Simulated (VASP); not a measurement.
# RbAsO3 (P1) in VASP: single point with PBEsol

Aim: the single point of RbAsO3 with PBEsol.

Everything below comes from runs of VASP 6.6.1. Logs are shortened: lines on timing, memory, paths and dates and some standing lists are left out, and cuts for length are marked.

### Step 1. The cell of the first run

The typed cell holds 5 atoms: a = 3.939 Å, b = 3.939 Å, c = 3.939 Å, α = 90.00°, β = 90.00°, γ = 90.00°.

### Step 2. Single point, PBEsol

Input file INCAR:

```
ALGO = Normal
EDIFF = 1E-6
ENCUT = 600
GGA = PS
GGA_COMPAT = False
ISIF = 2
ISMEAR = 0
LASPH = True
LCHARG = True
LELF = True
LREAL = False
LVHAR = True
LWAVE = False
NBANDS = 24
NELM = 120
PREC = Accurate
SIGMA = 0.01
```

Input file KPOINTS:

```
k-points
0
Gamma
  4 4 4
```

Input file POSCAR:

```
RbAsO3
1.0
    3.9394200000      0.0000000000      0.0000000000
    0.0000000000      3.9394200000      0.0000000000
    0.0000000000      0.0000000000      3.9394200000
Rb As O
1 1 3
Direct
    0.0031200000      0.9966100000      0.9974200000
    0.4955700000      0.4989600000      0.4973400000
    0.4967000000      0.4929200000      0.9958500000
    0.4966700000      0.9957300000      0.4992100000
    0.0037900000      0.4926000000      0.4996300000
```

Potentials or basis: VASP PAW PBE potentials, release 64 (Rb_sv, As, O).

On the command line:

```console
$ cat potpaw_PBE.64/Rb_sv/POTCAR potpaw_PBE.64/As/POTCAR potpaw_PBE.64/O/POTCAR > POTCAR
$ mpirun -np 1 vasp_std > vasp.out
```

OUTCAR:

```text
EDIFF = 1E-6
   ENCUT = 600
   GGA = PS
   ISIF = 2
   ISMEAR = 0
   LASPH = True
   LREAL = False
   NELM = 120
   PREC = Accurate

 ion  position               nearest neighbor table
   1  0.003  0.997  0.997-   3 2.76   4 2.76   5 2.77   4 2.77   3 2.78   5 2.78   5 2.79   3 2.79
                             4 2.80   5 2.80   4 2.81   3 2.81   2 3.39   2 3.39   2 3.40   2 3.40
   2  0.496  0.499  0.497-   5 1.94   4 1.96   3 1.96   3 1.98   4 1.98   5 2.00   1 3.39   1 3.39
                             1 3.40   1 3.40   1 3.42   1 3.42   1 3.43   1 3.43
   3  0.497  0.493  0.996-   2 1.96   2 1.98   1 2.76   1 2.78   1 2.79   1 2.81
   4  0.497  0.996  0.499-   2 1.96   2 1.98   1 2.76   1 2.77   1 2.80   1 2.81
   5  0.004  0.493  0.500-   2 1.94   2 2.00   1 2.77   1 2.78   1 2.79   1 2.80

  LATTYP: Found a simple cubic cell.
 ALAT       =     3.9394200000

  Lattice vectors:

 A1 = (   3.9394200000,   0.0000000000,   0.0000000000)
 A2 = (   0.0000000000,   3.9394200000,   0.0000000000)
 A3 = (   0.0000000000,   0.0000000000,   3.9394200000)

Analysis of symmetry for initial positions (statically):
=====================================================================
 Subroutine PRICEL returns:
 Original cell was already a primitive cell.

 Routine SETGRP: Setting up the symmetry group for a
 simple cubic supercell.

 Subroutine GETGRP returns: Found  1 space group operations
 (whereof  1 operations were pure point group operations)
 out of a pool of 48 trial point group operations.

The static configuration has the point symmetry C_1 .

Analysis of symmetry for dynamics (positions and initial velocities):
=====================================================================
 Subroutine PRICEL returns:
 Original cell was already a primitive cell.

 Routine SETGRP: Setting up the symmetry group for a
 simple cubic supercell.

 Subroutine GETGRP returns: Found  1 space group operations
 (whereof  1 operations were pure point group operations)
 out of a pool of 48 trial point group operations.

The dynamic configuration has the point symmetry C_1 .

 Subroutine INISYM returns: Found  1 space group operations
 (whereof  1 operations are pure point group operations),
 and found     1 'primitive' translations

----------------------------------------------------------------------------------------

                                     Primitive cell

  volume of cell :      61.1360
[... 95 lines left out ...]
   EDIFF  = 0.1E-05   stopping-criterion for ELM
   LREAL  =      F    real-space projection
   EDIFFG = 0.1E-04   stopping-criterion for IOM
   NSW    =      0    number of steps for IOM
   IBRION =     -1    ionic relax: 0-MD 1-quasi-New 2-CG
   NFREE  =      0    steps in history (QN), initial steepest desc. (CG)
   ISIF   =      2    stress and relaxation
   ISYM   =      2    0-nonsym 1-usesym 2-fastsym
   POTIM  = 0.5000    time-step for ionic-motion
   TEBEG  =    0.0;   TEEND  =   0.0 temperature during run
   PSTRESS=    0.0 pullay stress
   NELECT =      32.0000    total number of electrons
   NUPDOWN=      -1.0000    fix difference up-down
   EMIN   =  10.00;   EMAX   =-10.00  energy-range for DOS
   EFERMI =   0.00;   METHOD = LEGACY
   ISMEAR =     0;   SIGMA  =   0.01  broadening in eV -4-tet -1-fermi 0-gaus
   EFERMI_NEDOS =   21; number of points for ismear=-14 and -15
   IALGO  =     38    algorithm
   IMIX   =      4    mixing-type and parameters
     AMIX     =   0.40;   BMIX     =  1.00
     AMIX_MAG =   1.60;   BMIX_MAG =  1.00
  volume/ion in A,a.u.               =      12.23        82.51
  Fermi-wavevector in a.u.,A,eV,Ry     =   1.319348  2.493205 23.683360  1.740678
  Thomas-Fermi vector in A             =   2.449252
   LORBIT       =      0    0 simple, 1 ext, 2 COOP (PROOUT), +10 PAW based schemes
   GGA     = PS    functional components
   LHFCALC =     F    Hartree Fock is set to
   AEXX    =    0.0000 exact exchange contribution
   IVDW    =     0    specifies the selected vdW correction
   LEPSILON=     F    determine dielectric tensor
   LRPA    =     F    only Hartree local field effects (RPA)
 non-spin polarized calculation
 Gauss-broadening in eV      SIGMA  =   0.01
  energy-cutoff  :      600.00
  volume of cell :       61.14
 maximum number of plane-waves:      2064
   NGX = 15   NGY = 15   NGZ = 15

 number of electron      31.9999999 magnetization

 Free energy of the ion-electron system (eV)
  ---------------------------------------------------
  ext. energy  EPLUGINS =         0.00000000
  ---------------------------------------------------
  free energy    TOTEN  =       -27.05316131 eV

  energy without entropy =      -27.05267247  energy(sigma->0) =      -27.05291689

 E-fermi :   2.5127     XC(G=0): -11.2234

 val. band max:        2.4931213470   @ k =   0.5000   0.0000   0.5000
 cond. band min:       2.5155985156   @ k =   0.5000   0.5000   0.2500
 fundamental gap:      0.0224771686
 Fermi energy:         2.5127276395

 k-point     1 :       0.0000    0.0000    0.0000
  band No.  band energies     occupation
      1     -20.7081      2.00000
      2     -16.6025      2.00000
      3     -13.7327      2.00000
      4     -13.7286      2.00000
      5      -5.6148      2.00000
      6      -5.6135      2.00000
[... 637 lines left out ...]
     23      13.2697      0.00000
     24      14.5201      0.00000

 [... further k-points ...]

------------------------ aborting loop because EDIFF is reached ----------------------------------------

  FORCE on cell =-STRESS in cart. coord.  units (eV):
  Direction    XX          YY          ZZ          XY          YZ          ZX
  --------------------------------------------------------------------------------------
  -------------------------------------------------------------------------------------
  Total       -2.2967860     -2.3632867     -2.3716024     -0.0053962     -0.0009387      0.0102963
  in kB      -60.1913730    -61.9341426    -62.1520707     -0.1414181     -0.0246009      0.2698326
  external PRESSURE =     -61.4258621 kB  Pullay stress =       0.0000000 kB

 VOLUME and BASIS-vectors are now :
 -----------------------------------------------------------------------------
  energy-cutoff  :      600.00
  volume of cell :       61.14
      direct lattice vectors                 reciprocal lattice vectors
     3.939420000  0.000000000  0.000000000     0.253844475  0.000000000  0.000000000
     0.000000000  3.939420000  0.000000000     0.000000000  0.253844475  0.000000000
     0.000000000  0.000000000  3.939420000     0.000000000  0.000000000  0.253844475

 POSITION                                       TOTAL-FORCE (eV/Angst)
 -----------------------------------------------------------------------------------
      0.01229      3.92607      3.92926        -0.185055     -0.054458      0.036196
      1.95226      1.96561      1.95923        -0.109121      0.035629      0.037942
      1.95671      1.94182      3.92307         0.070273      0.046903     -0.019387
      1.95659      3.92260      1.96660         0.070481     -0.079064     -0.024492
      0.01493      1.94056      1.96825         0.153421      0.050990     -0.030258
 -----------------------------------------------------------------------------------
    total drift:                               -0.000329     -0.000518     -0.000418

  FREE ENERGIE OF THE ION-ELECTRON SYSTEM (eV)
  ---------------------------------------------------
  free  energy   TOTEN  =       -27.0531613077 eV

  energy  without entropy=      -27.0526724735  energy(sigma->0) =      -27.05291689
```

OSZICAR:

```text
N       E                     dE             d eps       ncg     rms          rms(c)
DAV:   1     0.171713699958E+03    0.17171E+03   -0.18686E+04  1728   0.145E+03
DAV:   2    -0.221306425698E+02   -0.19384E+03   -0.18534E+03  2384   0.279E+02
DAV:   3    -0.311300615289E+02   -0.89994E+01   -0.89050E+01  2304   0.569E+01
DAV:   4    -0.313248965741E+02   -0.19484E+00   -0.19472E+00  2336   0.731E+00
DAV:   5    -0.313264321605E+02   -0.15356E-02   -0.15355E-02  2256   0.612E-01    0.138E+01
DAV:   6    -0.272076910579E+02    0.41187E+01   -0.10446E+01  1856   0.223E+01    0.775E+00
DAV:   7    -0.271074297032E+02    0.10026E+00   -0.75369E-01  2168   0.576E+00    0.401E+00
DAV:   8    -0.270696464853E+02    0.37783E-01   -0.21018E-01  2112   0.332E+00    0.110E+00
DAV:   9    -0.270544772776E+02    0.15169E-01   -0.29548E-02  2320   0.137E+00    0.407E-01
DAV:  10    -0.270534008106E+02    0.10765E-02   -0.69929E-03  2192   0.562E-01    0.236E-01
DAV:  11    -0.270536178512E+02   -0.21704E-03   -0.11083E-03  2208   0.278E-01    0.277E-01
DAV:  12    -0.270531893525E+02    0.42850E-03   -0.60175E-04  2240   0.212E-01    0.117E-01
DAV:  13    -0.270531530048E+02    0.36348E-04   -0.15501E-04  2192   0.989E-02    0.232E-02
DAV:  14    -0.270531656852E+02   -0.12680E-04   -0.19155E-05  2264   0.390E-02    0.337E-02
DAV:  15    -0.270531638095E+02    0.18757E-05   -0.81431E-06  2232   0.270E-02    0.251E-02
DAV:  16    -0.270531621429E+02    0.16666E-05   -0.13256E-06  1392   0.117E-02    0.144E-02
DAV:  17    -0.270531613077E+02    0.83518E-06   -0.41307E-07  1192   0.552E-03
   1 F= -.27053161E+02 E0= -.27052917E+02  d E =-.488834E-03
```

Run time: 1.8 min. Hardware: 1 thread of Intel Xeon 8481C, shared host; peak memory 0.21 GiB.

Results:

```
Free energy            : -27.0532 eV
Pressure               : -6.1 GPa
Largest force          : 0.196 eV/Å
Band gap on the k mesh : zero (bands 16 and 17 overlap by 0.52 eV)
```

Forces in eV/Å, atoms in the order of the input:
```
Rb  -0.185 -0.054  0.036
As  -0.109  0.036  0.038
O    0.070  0.047 -0.019
O    0.070 -0.079 -0.024
O    0.153  0.051 -0.030
```

Stress tensor (GPa, compression positive):
```
-6.02 -0.01  0.03
-0.01 -6.19  0.00
 0.03  0.00 -6.22
```

Caveat: the k points lie up to 0.40 Å⁻¹ apart, too coarse for converged energies and pressures of a metal; the PAW data sets were made with another functional, which shifts forces and pressure a little.

The gap in the log of VASP goes by the Fermi energy; the results here count the filled bands.